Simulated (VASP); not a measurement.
# HfRu (Pm-3m) in VASP: vibrations by perturbation theory with PBEsol

Aim: the vibrations by perturbation theory of HfRu with PBEsol.

Program: VASP 6.6.1. These are calculated values, not measurements. Logs are shortened: lines on timing, memory, paths and dates and some standing lists are left out, and cuts for length are marked.

## 1. The cell of the first run

It takes space group Pm-3m (No. 221, cubic). Conventional cell: a = 3.208 Å, b = 3.208 Å, c = 3.208 Å, α = 90.00°, β = 90.00°, γ = 90.00°. Within 3.7 Å of Hf (site symmetry m-3m) lie 8 Ru at 2.78 Å and 6 Hf at 3.21 Å. Within 3.7 Å of Ru (site symmetry m-3m) lie 8 Hf at 2.78 Å and 6 Ru at 3.21 Å.

## 2. Vibrations by perturbation theory, PBEsol

Input file INCAR:

```
SYSTEM = HfRu
  PREC = Accurate
  ENCUT = 520
  EDIFF = 1E-8
  ISMEAR = -1
  SIGMA = 0.08
  LREAL = .False.
  LASPH = .True.
  NELM = 80
  ALGO = Normal
  ISIF = 2
  LWAVE = .False.
  LCHARG = .False.
  GGA = PS
  IBRION = 8
  NSW = 1
```

Input file KPOINTS:

```
Automatic mesh
0
Gamma
  10 10 10
  0 0 0
```

Input file POSCAR:

```
HfRu
1.0
    3.2080117199      0.0000000000      0.0000000000
    0.0000000000      3.2080117199      0.0000000000
    0.0000000000      0.0000000000      3.2080117199
Hf Ru
1 1
Direct
    0.0000000000      0.0000000000      0.0000000000
    0.5000000000      0.5000000000      0.5000000000
```

Potentials or basis: VASP PAW PBE potentials, release 64 (Hf_pv, Ru_pv).

Launch:

```console
$ cat potpaw_PBE.64/Hf_pv/POTCAR potpaw_PBE.64/Ru_pv/POTCAR > POTCAR
$ mpirun -np 1 vasp_std > vasp.out
```

OUTCAR:

```text
SYSTEM = HfRu
   PREC = Accurate
   ENCUT = 520
   EDIFF = 1E-8
   ISMEAR = -1
   LREAL = .False.
   LASPH = .True.
   NELM = 80
   ISIF = 2
   GGA = PS
   IBRION = 8
   NSW = 1

 ion  position               nearest neighbor table
   1  0.000  0.000  0.000-   2 2.78   2 2.78   2 2.78   2 2.78   2 2.78   2 2.78   2 2.78   2 2.78

   2  0.500  0.500  0.500-   1 2.78   1 2.78   1 2.78   1 2.78   1 2.78   1 2.78   1 2.78   1 2.78

  LATTYP: Found a simple cubic cell.
 ALAT       =     3.2080117199

  Lattice vectors:

 A1 = (   3.2080117199,   0.0000000000,   0.0000000000)
 A2 = (   0.0000000000,   3.2080117199,   0.0000000000)
 A3 = (   0.0000000000,   0.0000000000,   3.2080117199)

Analysis of symmetry for initial positions (statically):
=====================================================================
 Subroutine PRICEL returns:
 Original cell was already a primitive cell.

 Routine SETGRP: Setting up the symmetry group for a
 simple cubic supercell.

 Subroutine GETGRP returns: Found 48 space group operations
 (whereof 48 operations were pure point group operations)
 out of a pool of 48 trial point group operations.

The static configuration has the point symmetry O_h .

Analysis of symmetry for dynamics (positions and initial velocities):
=====================================================================
 Subroutine PRICEL returns:
 Original cell was already a primitive cell.

 Routine SETGRP: Setting up the symmetry group for a
 simple cubic supercell.

 Subroutine GETGRP returns: Found 48 space group operations
 (whereof 48 operations were pure point group operations)
 out of a pool of 48 trial point group operations.

The dynamic configuration has the point symmetry O_h .

 Subroutine INISYM returns: Found 48 space group operations
 (whereof 48 operations are pure point group operations),
 and found     1 'primitive' translations

----------------------------------------------------------------------------------------

                                     Primitive cell

  volume of cell :      33.0147

  direct lattice vectors                    reciprocal lattice vectors
     3.208011720  0.000000000  0.000000000     0.311719559  0.000000000  0.000000000
     0.000000000  3.208011720  0.000000000     0.000000000  0.311719559  0.000000000
     0.000000000  0.000000000  3.208011720     0.000000000  0.000000000  0.311719559

  length of vectors
     3.208011720  3.208011720  3.208011720     0.311719559  0.311719559  0.311719559

  position of ions in fractional coordinates (direct lattice)
     0.000000000  0.000000000  0.000000000
     0.500000000  0.500000000  0.500000000

  ion indices of the primitive-cell ions
   primitive index   ion index
                 1           1
                 2           2

----------------------------------------------------------------------------------------

 KPOINTS: Automatic mesh

Automatic generation of k-mesh.
 Grid dimensions read from file:
 generate k-points for:   10   10   10

 Generating k-lattice:

  Cartesian coordinates                     Fractional coordinates (reciprocal lattice)
     0.031171956  0.000000000  0.000000000     0.100000000  0.000000000  0.000000000
     0.000000000  0.031171956  0.000000000     0.000000000  0.100000000  0.000000000
     0.000000000  0.000000000  0.031171956     0.000000000  0.000000000  0.100000000

  Length of vectors
     0.031171956  0.031171956  0.031171956

[... 76 lines left out ...]
  Thomas-Fermi vector in A             =   2.587072
   LORBIT       =      0    0 simple, 1 ext, 2 COOP (PROOUT), +10 PAW based schemes
   GGA     = PS    functional components
   LHFCALC =     F    Hartree Fock is set to
   AEXX    =    0.0000 exact exchange contribution
   IVDW    =     0    specifies the selected vdW correction
   LEPSILON=     F    determine dielectric tensor
   LRPA    =     F    only Hartree local field effects (RPA)
 non-spin polarized calculation
  energy-cutoff  :      520.00
  volume of cell :       33.01
 maximum number of plane-waves:       912
 NGX is ok and might be reduce to    24
   NGX = 11   NGY = 11   NGZ = 11

--------------------------------------- Ionic step        1  -------------------------------------------

 number of electron      24.0000004 magnetization

 Free energy of the ion-electron system (eV)
  ---------------------------------------------------
  ext. energy  EPLUGINS =         0.00000000
  ---------------------------------------------------
  free energy    TOTEN  =       -22.25699241 eV

  energy without entropy =      -22.24693039  energy(sigma->0) =      -22.25196140

 E-fermi :   8.6756     XC(G=0): -12.9786

 val. band max:        8.6474423840   @ k =   0.5000   0.1000   0.1000
 cond. band min:       8.6887725099   @ k =   0.5000   0.5000   0.2000
 fundamental gap:      0.0413301260
 Fermi energy:         8.6756084424

 k-point     1 :       0.0000    0.0000    0.0000
  band No.  band energies     occupation
      1     -33.9306      2.00000
      2     -33.9306      2.00000
      3     -33.9306      2.00000
      4     -21.6830      2.00000
      5     -21.6830      2.00000
      6     -21.6830      2.00000
[... 433 lines left out ...]
      3     -33.9302      2.00000
      4     -21.9615      2.00000
      5     -21.7116      2.00000
      6     -21.7103      2.00000
[... 8 lines left out ...]
     15      11.1722      0.00000
     16      11.2599      0.00000

 [... further k-points ...]

------------------------ aborting loop because EDIFF is reached ----------------------------------------

  FORCE on cell =-STRESS in cart. coord.  units (eV):
  Direction    XX          YY          ZZ          XY          YZ          ZX
  --------------------------------------------------------------------------------------
  -------------------------------------------------------------------------------------
  Total       -0.2307665     -0.2307665     -0.2307665      0.0000000      0.0000000      0.0000000
  in kB      -11.1989046    -11.1989046    -11.1989046      0.0000000      0.0000000      0.0000000
  external PRESSURE =     -11.1989046 kB  Pullay stress =       0.0000000 kB

 VOLUME and BASIS-vectors are now :
 -----------------------------------------------------------------------------
  energy-cutoff  :      520.00
  volume of cell :       33.01
      direct lattice vectors                 reciprocal lattice vectors
     3.208011720  0.000000000  0.000000000     0.311719559  0.000000000  0.000000000
     0.000000000  3.208011720  0.000000000     0.000000000  0.311719559  0.000000000
     0.000000000  0.000000000  3.208011720     0.000000000  0.000000000  0.311719559

 POSITION                                       TOTAL-FORCE (eV/Angst)
 -----------------------------------------------------------------------------------
      0.00000      0.00000      0.00000         0.000000      0.000000      0.000000
      1.60401      1.60401      1.60401         0.000000      0.000000      0.000000
 -----------------------------------------------------------------------------------
    total drift:                                0.000000     -0.000000     -0.000000

  FREE ENERGIE OF THE ION-ELECTRON SYSTEM (eV)
  ---------------------------------------------------
  free  energy   TOTEN  =       -22.2569924125 eV

  energy  without entropy=      -22.2469303889  energy(sigma->0) =      -22.25196140

[... ionic steps 2 to 3 ...]

--------------------------------------- Ionic step        4  -------------------------------------------

------------------------ aborting loop because EDIFF is reached ----------------------------------------

[... ionic steps 5 to 6 ...]

--------------------------------------- Ionic step        7  -------------------------------------------

 Free energy of the ion-electron system (eV)
  ---------------------------------------------------
  ---------------------------------------------------
  free energy    TOTEN  =        -0.66285391 eV

  energy without entropy =       -0.66285394

------------------------ aborting loop because EDIFF is reached ----------------------------------------

 INTERNAL STRAIN TENSOR  FOR ION    2  DIRECTION 1   (eV/Angst):
 -----------------------------------------------------------------------------
     0.09364 -0.00000  0.00000
     0.00000 -0.02494  0.00000
    -0.00000  0.00000 -0.02494

 INTERNAL STRAIN TENSOR FOR ION    2 for displacements in x,y,z  (eV/Angst):
          X           Y           Z          XY          YZ          ZX
  --------------------------------------------------------------------------------
  x     0.00000     0.00000     0.00000     0.00000     0.00000     0.00000
  y     0.00000     0.00000     0.00000     0.00000     0.00000     0.00000
  z     0.00000     0.00000     0.00000     0.00000     0.00000     0.00000

 SECOND DERIVATIVES (NOT SYMMETRIZED)
 ------------------------------------
               1X          1Y          1Z          2X          2Y          2Z
  1X    -6.974444    0.000000   -0.000000    6.974444   -0.000000    0.000000
  1Y     0.000000   -6.974444    0.000000   -0.000000    6.974444   -0.000000
  1Z    -0.000000   -0.000000   -6.974444    0.000000    0.000000    6.974444
  2X     6.988344    0.000000    0.000000   -6.988344   -0.000000   -0.000000
  2Y     0.000000    6.988344    0.000000   -0.000000   -6.988344   -0.000000
  2Z     0.000000   -0.000000    6.988344    0.000000    0.000000   -6.988344

 Eigenvectors and eigenvalues of the dynamical matrix
 ----------------------------------------------------

   1 f  =    5.142818 THz    32.313278 2PiTHz  171.545941 cm-1    21.268976 meV
             X         Y         Z           dx          dy          dz
      0.000000  0.000000  0.000000     0.600894   -0.000000   -0.000000
      1.604006  1.604006  1.604006    -0.799329    0.000000    0.000000
[... 21 lines left out ...]
   6 f/i=    0.002459 THz     0.015451 2PiTHz    0.082028 cm-1     0.010170 meV
             X         Y         Z           dx          dy          dz
      0.000000  0.000000  0.000000    -0.799329   -0.000000    0.000000
      1.604006  1.604006  1.604006    -0.600894   -0.000000    0.000000

--------------------------------------------------------------------------------------------------------

 ELASTIC MODULI CONTR FROM IONIC RELAXATION (kBar)
 Direction    XX          YY          ZZ          XY          YZ          ZX
 --------------------------------------------------------------------------------
 XX           0.0000      0.0000      0.0000      0.0000      0.0000      0.0000
 YY           0.0000      0.0000      0.0000      0.0000      0.0000      0.0000
 ZZ           0.0000      0.0000      0.0000      0.0000      0.0000      0.0000
 XY           0.0000      0.0000      0.0000      0.0000      0.0000      0.0000
 YZ           0.0000      0.0000      0.0000      0.0000      0.0000      0.0000
 ZX           0.0000      0.0000      0.0000      0.0000      0.0000      0.0000
 --------------------------------------------------------------------------------
```

Run time: 4.9 min. Hardware: 1 thread of AMD EPYC 7R43 (Zen 3), shared host; peak memory 0.26 GiB.

What came out:

```yaml
Highest_phonon_frequency_at_Γ: 172 cm⁻¹
```

Phonon frequencies in cm⁻¹ (negative: imaginary):
| q point | frequencies |
| --- | --- |
| (0.000, 0.000, 0.000) | 0 0 0 172 172 172 |

Caveat: the cell stands under pressure or tension, which shifts response properties; the PAW data sets were made with another functional, which shifts forces and pressure a little; spin-orbit coupling is left out, which moves the levels of the heavy elements.
